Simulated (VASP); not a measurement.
# Sc (Fm-3m) in VASP: notebook

Aim: see how the results for Sc move with the level of theory and the settings. Levels: revPBE, LDA. Tasks: single point.

All numbers are computed with VASP 6.6.1; they aren't measurements. Logs are shortened: lines on timing, memory, paths and dates and some standing lists are left out, and cuts for length are marked.

### Step 1. Starting point

It takes space group Fm-3m (No. 225, cubic). Conventional cell: a = 4.654 Å, b = 4.654 Å, c = 4.654 Å, α = 90.00°, β = 90.00°, γ = 90.00°. Sc (site symmetry m-3m) has 12 Sc at 3.29 Å as nearest neighbours.

This isn't the form of Sc at room conditions, which is hcp.

### Step 2. Single point, revPBE

INCAR reads:

```
PREC     = Accurate       # precision mode
ENCUT    = 520            # plane-wave cutoff, eV
EDIFF    = 1E-7           # SCF threshold, eV
ISMEAR   = 0              # smearing method
SIGMA    = 0.1            # smearing width, eV
LREAL    = F              # projectors in reciprocal space
LASPH    = T              # aspherical terms in the spheres
NELM     = 80             # most SCF steps
ALGO     = Normal         # electronic algorithm
ISIF     = 2              # what is computed and relaxed
LWAVE    = F              # write WAVECAR
LCHARG   = F              # write CHGCAR
GGA      = RE             # functional
NBANDS   = 12             # bands
```

KPOINTS reads:

```
regular mesh
0
Gamma
  4 4 4
```

POSCAR reads:

```
Sc
1.0
    0.0000000000      2.3268462047      2.3268462047
    2.3268462047      0.0000000000      2.3268462047
    2.3268462047      2.3268462047      0.0000000000
Sc
1
Direct
    0.0000000000      0.0000000000      0.0000000000
```

Potentials or basis: VASP PAW PBE potentials, release 64 (Sc_sv).

Command:

```console
$ cat potpaw_PBE.64/Sc_sv/POTCAR > POTCAR
$ mpirun -np 1 vasp_std > vasp.out
```

OUTCAR:

```text
PREC = Accurate
   ENCUT = 520
   EDIFF = 1E-7
   ISMEAR = 0
   LREAL = F
   LASPH = T
   NELM = 80
   ISIF = 2
   GGA = RE

 ion  position               nearest neighbor table
   1  0.000  0.000  0.000-

  LATTYP: Found a face centered cubic cell.
 ALAT       =     4.6536924094

  Lattice vectors:

 A1 = (   0.0000000000,   2.3268462047,   2.3268462047)
 A2 = (   2.3268462047,   0.0000000000,   2.3268462047)
 A3 = (   2.3268462047,   2.3268462047,   0.0000000000)

Analysis of symmetry for initial positions (statically):
=====================================================================
 Subroutine PRICEL returns:
 Original cell was already a primitive cell.

 Routine SETGRP: Setting up the symmetry group for a
 face centered cubic supercell.

 Subroutine GETGRP returns: Found 48 space group operations
 (whereof 48 operations were pure point group operations)
 out of a pool of 48 trial point group operations.

The static configuration has the point symmetry O_h .

Analysis of symmetry for dynamics (positions and initial velocities):
=====================================================================
 Subroutine PRICEL returns:
 Original cell was already a primitive cell.

 Routine SETGRP: Setting up the symmetry group for a
 face centered cubic supercell.

 Subroutine GETGRP returns: Found 48 space group operations
 (whereof 48 operations were pure point group operations)
 out of a pool of 48 trial point group operations.

The dynamic configuration has the point symmetry O_h .

 Subroutine INISYM returns: Found 48 space group operations
 (whereof 48 operations are pure point group operations),
 and found     1 'primitive' translations

----------------------------------------------------------------------------------------

                                     Primitive cell

  volume of cell :      25.1961

  direct lattice vectors                    reciprocal lattice vectors
     0.000000000  2.326846205  2.326846205    -0.214883132  0.214883132  0.214883132
     2.326846205  0.000000000  2.326846205     0.214883132 -0.214883132  0.214883132
     2.326846205  2.326846205  0.000000000     0.214883132  0.214883132 -0.214883132

  length of vectors
     3.290657460  3.290657460  3.290657460     0.372188502  0.372188502  0.372188502

  position of ions in fractional coordinates (direct lattice)
     0.000000000  0.000000000  0.000000000

  ion indices of the primitive-cell ions
   primitive index   ion index
                 1           1

----------------------------------------------------------------------------------------

 KPOINTS: regular mesh

Automatic generation of k-mesh.
 Grid dimensions read from file:
 generate k-points for:    4    4    4

 Generating k-lattice:

  Cartesian coordinates                     Fractional coordinates (reciprocal lattice)
    -0.053720783  0.053720783  0.053720783     0.250000000  0.000000000  0.000000000
     0.053720783 -0.053720783  0.053720783     0.000000000  0.250000000  0.000000000
     0.053720783  0.053720783 -0.053720783     0.000000000  0.000000000  0.250000000

  Length of vectors
     0.093047126  0.093047126  0.093047126

  Shift w.r.t. Gamma in fractional coordinates (k-lattice)
     0.000000000  0.000000000  0.000000000

 Subroutine IBZKPT returns following result:
 ===========================================

 Found      8 irreducible k-points:

 Following reciprocal coordinates:
            Coordinates               Weight
  0.000000  0.000000  0.000000      1.000000
  0.250000  0.000000  0.000000      8.000000
  0.500000  0.000000  0.000000      4.000000
  0.250000  0.250000  0.000000      6.000000
  0.500000  0.250000  0.000000     24.000000
 -0.250000  0.250000  0.000000     12.000000
  0.500000  0.500000  0.000000      3.000000
 -0.250000  0.500000  0.250000      6.000000
   k-points           NKPTS =      8   k-points in BZ     NKDIM =      8   number of bands    NBANDS=     12
   number of dos      NEDOS =    301   number of ions     NIONS =      1
   total plane-waves  NPLWV =  13824
   dimension x,y,z NGX =    24 NGY =   24 NGZ =   24
   dimension x,y,z NGXF=    48 NGYF=   48 NGZF=   48
   ions per type =               1
   NGX,Y,Z   is equivalent  to a cutoff of  12.12, 12.12, 12.12 a.u.
   NGXF,Y,Z  is equivalent  to a cutoff of  24.25, 24.25, 24.25 a.u.
 SYSTEM =  unknown system
   PREC   = accura    normal or accurate (medium, high low for compatibility)
   ISTART =      0    job   : 0-new  1-cont  2-samecut
   ICHARG =      2    charge: 1-file 2-atom 10-const
   ISPIN  =      1    spin polarized calculation?
   LNONCOLLINEAR =      F non collinear calculations
   LSORBIT =      F    spin-orbit coupling
   LASPH  =      T    aspherical Exc in radial PAW
   ENCUT  =  520.0 eV  38.22 Ry    6.18 a.u.   6.12  6.12  6.12*2*pi/ulx,y,z
   NELM   =     80;   NELMIN=  2; NELMDL= -5     # of ELM steps
   EDIFF  = 0.1E-06   stopping-criterion for ELM
   LREAL  =      F    real-space projection
   EDIFFG = 0.1E-05   stopping-criterion for IOM
   NSW    =      0    number of steps for IOM
   IBRION =     -1    ionic relax: 0-MD 1-quasi-New 2-CG
   NFREE  =      0    steps in history (QN), initial steepest desc. (CG)
   ISIF   =      2    stress and relaxation
   ISYM   =      2    0-nonsym 1-usesym 2-fastsym
   POTIM  = 0.5000    time-step for ionic-motion
   TEBEG  =    0.0;   TEEND  =   0.0 temperature during run
   PSTRESS=    0.0 pullay stress
   NELECT =      11.0000    total number of electrons
   NUPDOWN=      -1.0000    fix difference up-down
   EMIN   =  10.00;   EMAX   =-10.00  energy-range for DOS
   EFERMI =   0.00;   METHOD = LEGACY
   ISMEAR =     0;   SIGMA  =   0.10  broadening in eV -4-tet -1-fermi 0-gaus
   EFERMI_NEDOS =   21; number of points for ismear=-14 and -15
   IALGO  =     38    algorithm
   IMIX   =      4    mixing-type and parameters
     AMIX     =   0.40;   BMIX     =  1.00
     AMIX_MAG =   1.60;   BMIX_MAG =  1.00
  volume/ion in A,a.u.               =      25.20       170.03
  Fermi-wavevector in a.u.,A,eV,Ry     =   1.241923  2.346894 20.985259  1.542373
  Thomas-Fermi vector in A             =   2.376300
   LORBIT       =      0    0 simple, 1 ext, 2 COOP (PROOUT), +10 PAW based schemes
   GGA     = RE    functional components
   LHFCALC =     F    Hartree Fock is set to
   AEXX    =    0.0000 exact exchange contribution
   IVDW    =     0    specifies the selected vdW correction
   LEPSILON=     F    determine dielectric tensor
   LRPA    =     F    only Hartree local field effects (RPA)
 non-spin polarized calculation
 Gauss-broadening in eV      SIGMA  =   0.10
  energy-cutoff  :      520.00
  volume of cell :       25.20
 maximum number of plane-waves:       700
   NGX = 13   NGY = 13   NGZ = 13

 number of electron      11.0000003 magnetization

 Free energy of the ion-electron system (eV)
  ---------------------------------------------------
  ext. energy  EPLUGINS =         0.00000000
  ---------------------------------------------------
  free energy    TOTEN  =        -5.97360360 eV

  energy without entropy =       -5.96062525  energy(sigma->0) =       -5.96711442

 E-fermi :   3.8331     XC(G=0):  -9.7073

 val. band max:        3.4101737981   @ k =   0.5000   0.2500   0.0000
 cond. band min:       3.8539028610   @ k =   0.5000   0.0000   0.0000
 fundamental gap:      0.4437290629
 Fermi energy:         3.8331170489

 k-point     1 :       0.0000    0.0000    0.0000
  band No.  band energies     occupation
      1     -45.9660      2.00000
      2     -24.3428      2.00000
      3     -24.3428      2.00000
      4     -24.3428      2.00000
      5      -1.4585      2.00000
      6       5.2244      0.00000
      7       5.2244      0.00000
      8       5.2244      0.00000
      9       6.5541      0.00000
     10       6.5541      0.00000
     11      16.0418      0.00000
     12      19.3756      0.00000

 k-point     2 :       0.2500    0.0000    0.0000
  band No.  band energies     occupation
      1     -45.9397      2.00000
      2     -24.5254      2.00000
      3     -24.3668      2.00000
      4     -24.3668      2.00000
      5      -0.0347      2.00000
      6       4.4024      0.00000
      7       5.4236      0.00000
      8       5.4236      0.00000
      9       6.5988      0.00000
     10       6.5988      0.00000
     11      13.8363      0.00000
     12      16.6031      0.00000

 k-point     3 :       0.5000    0.0000    0.0000
  band No.  band energies     occupation
      1     -45.9133      2.00000
      2     -24.7027      2.00000
      3     -24.3906      2.00000
      4     -24.3906      2.00000
      5       1.9490      2.00000
      6       3.8539      0.76879
      7       5.1227      0.00000
      8       5.1227      0.00000
      9       7.4058      0.00000
     10       7.4058      0.00000
     11      10.2154      0.00000
     12      15.4164      0.00000

 k-point     4 :       0.2500    0.2500    0.0000
  band No.  band energies     occupation
      1     -45.9311      2.00000
      2     -24.5178      2.00000
      3     -24.4074      2.00000
      4     -24.4074      2.00000
      5       0.3951      2.00000
      6       4.0171      0.00925
      7       5.3233      0.00000
      8       6.0964      0.00000
      9       6.0964      0.00000
     10       6.9619      0.00000
     11      16.0435      0.00000
     12      16.0436      0.00000

 k-point     5 :       0.5000    0.2500    0.0000
  band No.  band energies     occupation
      1     -45.9047      2.00000
      2     -24.6401      2.00000
      3     -24.4843      2.00000
      4     -24.4312      2.00000
      5       2.4682      2.00000
      6       3.4102      2.00000
      7       4.5166      0.00000
      8       6.0668      0.00000
      9       7.4721      0.00000
     10       8.0969      0.00000
     11      10.6927      0.00000
     12      13.9493      0.00000

 k-point     6 :      -0.2500    0.2500    0.0000
  band No.  band energies     occupation
      1     -45.9134      2.00000
      2     -24.6006      2.00000
      3     -24.4924      2.00000
      4     -24.3909      2.00000
      5       1.8547      2.00000
      6       4.0075      0.01366
      7       4.3957      0.00000
      8       5.8566      0.00000
      9       6.4457      0.00000
     10       8.0243      0.00000
     11      12.6990      0.00000
     12      12.8212      0.00000

 k-point     7 :       0.5000    0.5000    0.0000
  band No.  band energies     occupation
      1     -45.8961      2.00000
      2     -24.6800      2.00000
      3     -24.4714      2.00000
      4     -24.4714      2.00000
      5       2.2098      2.00000
      6       3.0853      2.00000
      7       5.5134      0.00000
      8       7.4050      0.00000
      9       7.6248      0.00000
     10       7.6248      0.00000
     11      11.9869      0.00000
     12      12.6569      0.00000

 k-point     8 :      -0.2500    0.5000    0.2500
  band No.  band energies     occupation
      1     -45.8960      2.00000
      2     -24.5765      2.00000
      3     -24.5765      2.00000
      4     -24.4757      2.00000
      5       3.0465      2.00000
      6       3.8745      0.55878
      7       3.8745      0.55878
      8       6.1035      0.00000
      9       7.6271      0.00000
     10      10.3195      0.00000
     11      10.3195      0.00000
     12      11.4439      0.00000

------------------------ aborting loop because EDIFF is reached ----------------------------------------

  FORCE on cell =-STRESS in cart. coord.  units (eV):
  Direction    XX          YY          ZZ          XY          YZ          ZX
  --------------------------------------------------------------------------------------
  -------------------------------------------------------------------------------------
  Total        0.1426922      0.1426922      0.1426922      0.0000000     -0.0000000      0.0000000
  in kB        9.0735607      9.0735607      9.0735607      0.0000000     -0.0000000      0.0000000
  external PRESSURE =       9.0735607 kB  Pullay stress =       0.0000000 kB

 VOLUME and BASIS-vectors are now :
 -----------------------------------------------------------------------------
  energy-cutoff  :      520.00
  volume of cell :       25.20
      direct lattice vectors                 reciprocal lattice vectors
     0.000000000  2.326846205  2.326846205    -0.214883132  0.214883132  0.214883132
     2.326846205  0.000000000  2.326846205     0.214883132 -0.214883132  0.214883132
     2.326846205  2.326846205  0.000000000     0.214883132  0.214883132 -0.214883132

 POSITION                                       TOTAL-FORCE (eV/Angst)
 -----------------------------------------------------------------------------------
      0.00000      0.00000      0.00000         0.000000      0.000000      0.000000
 -----------------------------------------------------------------------------------
    total drift:                                0.000000     -0.000000     -0.000000

  FREE ENERGIE OF THE ION-ELECTRON SYSTEM (eV)
  ---------------------------------------------------
  free  energy   TOTEN  =        -5.9736035984 eV

  energy  without entropy=       -5.9606252456  energy(sigma->0) =       -5.96711442
```

It took 3.8 s on 1 thread of AMD EPYC 7R43 (Zen 3), shared host; peak memory 0.1 GiB.

What came out:

* Free energy: -5.9736 eV
* Pressure: 0.9 GPa
* Band gap on the k mesh: none (metal or under the smearing width)

Caveat: the k mesh is coarse (spacing up to 0.58 Å⁻¹), so the values aren't converged; the PAW data sets were made with another functional, which shifts forces and pressure a little.

### Step 3. Single point, LDA

INCAR reads:

```
ALGO = Normal
EDIFF = 1E-6
ENCUT = 520
GGA = CA
ISIF = 2
ISMEAR = 1
LASPH = T
LCHARG = T
LELF = T
LREAL = F
LVHAR = T
LWAVE = F
NBANDS = 12
NELECT = 10.75
NELM = 60
PREC = Accurate
SIGMA = 0.47
```

KPOINTS reads:

```
k-points
0
Gamma
  6 6 6
```

POSCAR is that of step 2.

Potentials or basis: VASP PAW LDA potentials, release 64 (Sc_sv).

Command:

```console
$ cat potpaw_LDA.64/Sc_sv/POTCAR > POTCAR
$ mpirun -np 1 vasp_std > vasp.out
```

Wall time 4.3 s (1 thread of AMD EPYC 7R43 (Zen 3), shared host); peak memory 0.09 GiB.

The run converged. Its results:

- Free energy: -7.4753 eV
- Band gap on the k mesh: none (metal or under the smearing width)

Levels at points of the mesh, in eV from the Fermi level:
| k point | band 3 | band 4 | band 5 | band 6 | band 7 | band 8 |
| --- | --- | --- | --- | --- | --- | --- |
| (0.00, 0.00, 0.00) | -27.73 | -27.73 | -4.86 | 1.54 | 1.54 | 1.54 |
| (0.50, 0.00, 0.00) | -27.78 | -27.78 | -1.58 | 0.53 | 1.44 | 1.44 |
| (0.50, 0.50, 0.00) | -27.86 | -27.86 | -1.32 | -0.52 | 2.14 | 3.68 |

Caveat: the k mesh is coarse (spacing up to 0.39 Å⁻¹), so the values aren't converged; the cell carries a net charge on a neutralising background, which shifts energy and pressure; the cell is charged against a uniform background, so pressure and absolute levels hang on convention.
